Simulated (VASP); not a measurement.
VASP 6.6.1 run: CaC₂

INCAR

```
ENCUT = 700
NBANDS = 16
NELM = 120
ISIF = 2
IBRION = -1
LASPH = .TRUE.
SIGMA = 0.02
PREC = Accurate
EDIFF = 1E-7
LREAL = .FALSE.
ISMEAR = -1
LWAVE = .FALSE.
NSW = 0
GGA = PE
LCHARG = .FALSE.
ADDGRID = .TRUE.
```

KPOINTS

```
KPOINTS created by Atomic Simulation Environment
0
Gamma
10 10 10
0 0 0
```

POSCAR

```
Ca C
 1.0000000000000000
    -1.8344651022000000    1.8344651022000000    3.1964262264999999
     1.8344651022000000   -1.8344651022000000    3.1964262264999999
     1.8344651022000000    1.8344651022000000   -3.1964262264999999
 Ca  C
   1   2
Cartesian
  0.0000000000000000 -0.0000000000000000  0.0000000000000000
 -0.0000000000000001  0.0000000000000001  3.8210346501062977
  0.0000000000000000 -0.0000000000000000  2.5718178028937024
```

The recommended PBE PAW datasets give the neutral cell 18 valence electrons.

Command

```
mpirun -np 1 vasp_std
```

Question: How does this run end, and what does it give?

Answer: It converged. Results: gap between bands v and c on the k mesh 0.78 eV; least direct gap on the k mesh 1.99 eV; pressure 8.6 GPa; largest force 0.78 eV/Å. Band v is the last that the valence electrons fill when counted band by band, and c is the next.

OSZICAR

```
N       E                     dE             d eps       ncg     rms          rms(c)
DAV:   1     0.139643251088E+03    0.13964E+03   -0.10675E+04  3264   0.137E+03
DAV:   2    -0.155967155001E+02   -0.15524E+03   -0.14839E+03  4088   0.306E+02
DAV:   3    -0.224706220381E+02   -0.68739E+01   -0.68449E+01  4344   0.627E+01
DAV:   4    -0.227555835488E+02   -0.28496E+00   -0.28485E+00  5152   0.106E+01
DAV:   5    -0.227579689660E+02   -0.23854E-02   -0.23853E-02  4344   0.925E-01    0.893E+00
DAV:   6    -0.203809309657E+02    0.23770E+01   -0.47865E+00  3688   0.126E+01    0.429E+00
DAV:   7    -0.201746705837E+02    0.20626E+00   -0.15212E+00  4640   0.643E+00    0.174E+00
DAV:   8    -0.201846384097E+02   -0.99678E-02   -0.22427E-01  4024   0.316E+00    0.457E-01
DAV:   9    -0.201772896129E+02    0.73488E-02   -0.40050E-02  4160   0.123E+00    0.120E-01
DAV:  10    -0.201779877150E+02   -0.69810E-03   -0.40753E-03  4936   0.399E-01    0.832E-02
DAV:  11    -0.201780644163E+02   -0.76701E-04   -0.17688E-04  4272   0.940E-02    0.499E-02
DAV:  12    -0.201780059080E+02    0.58508E-04   -0.29816E-04  4152   0.118E-01    0.552E-03
DAV:  13    -0.201780084014E+02   -0.24934E-05   -0.18056E-05  3944   0.325E-02    0.564E-03
DAV:  14    -0.201780080224E+02    0.37903E-06   -0.94693E-07  4976   0.601E-03    0.370E-03
DAV:  15    -0.201780075375E+02    0.48492E-06   -0.33041E-07  3760   0.424E-03    0.684E-04
DAV:  16    -0.201780074733E+02    0.64153E-07   -0.41882E-08  2000   0.141E-03
   1 F= -.20178007E+02 E0= -.20178007E+02  d E =-.182404E-10
```

Standard output (part)

```
POSCAR found type information on POSCAR CaC
 POSCAR found :  2 types and       3 ions
 LDA part: xc-table for (Slater+PW92), standard interpolation
 POSCAR, INCAR and KPOINTS ok, starting setup
 WAVECAR not read
 entering main loop
```

On sound settings PBE gives a gap of 0.78 eV on its mesh and a pressure of 8.7 GPa for the intended cell.

The VASP run behind this (3 atoms in its input) needed 1.8 min (wall time) on one MPI rank of Intel Xeon Platinum 8488C. The host was shared with other jobs.
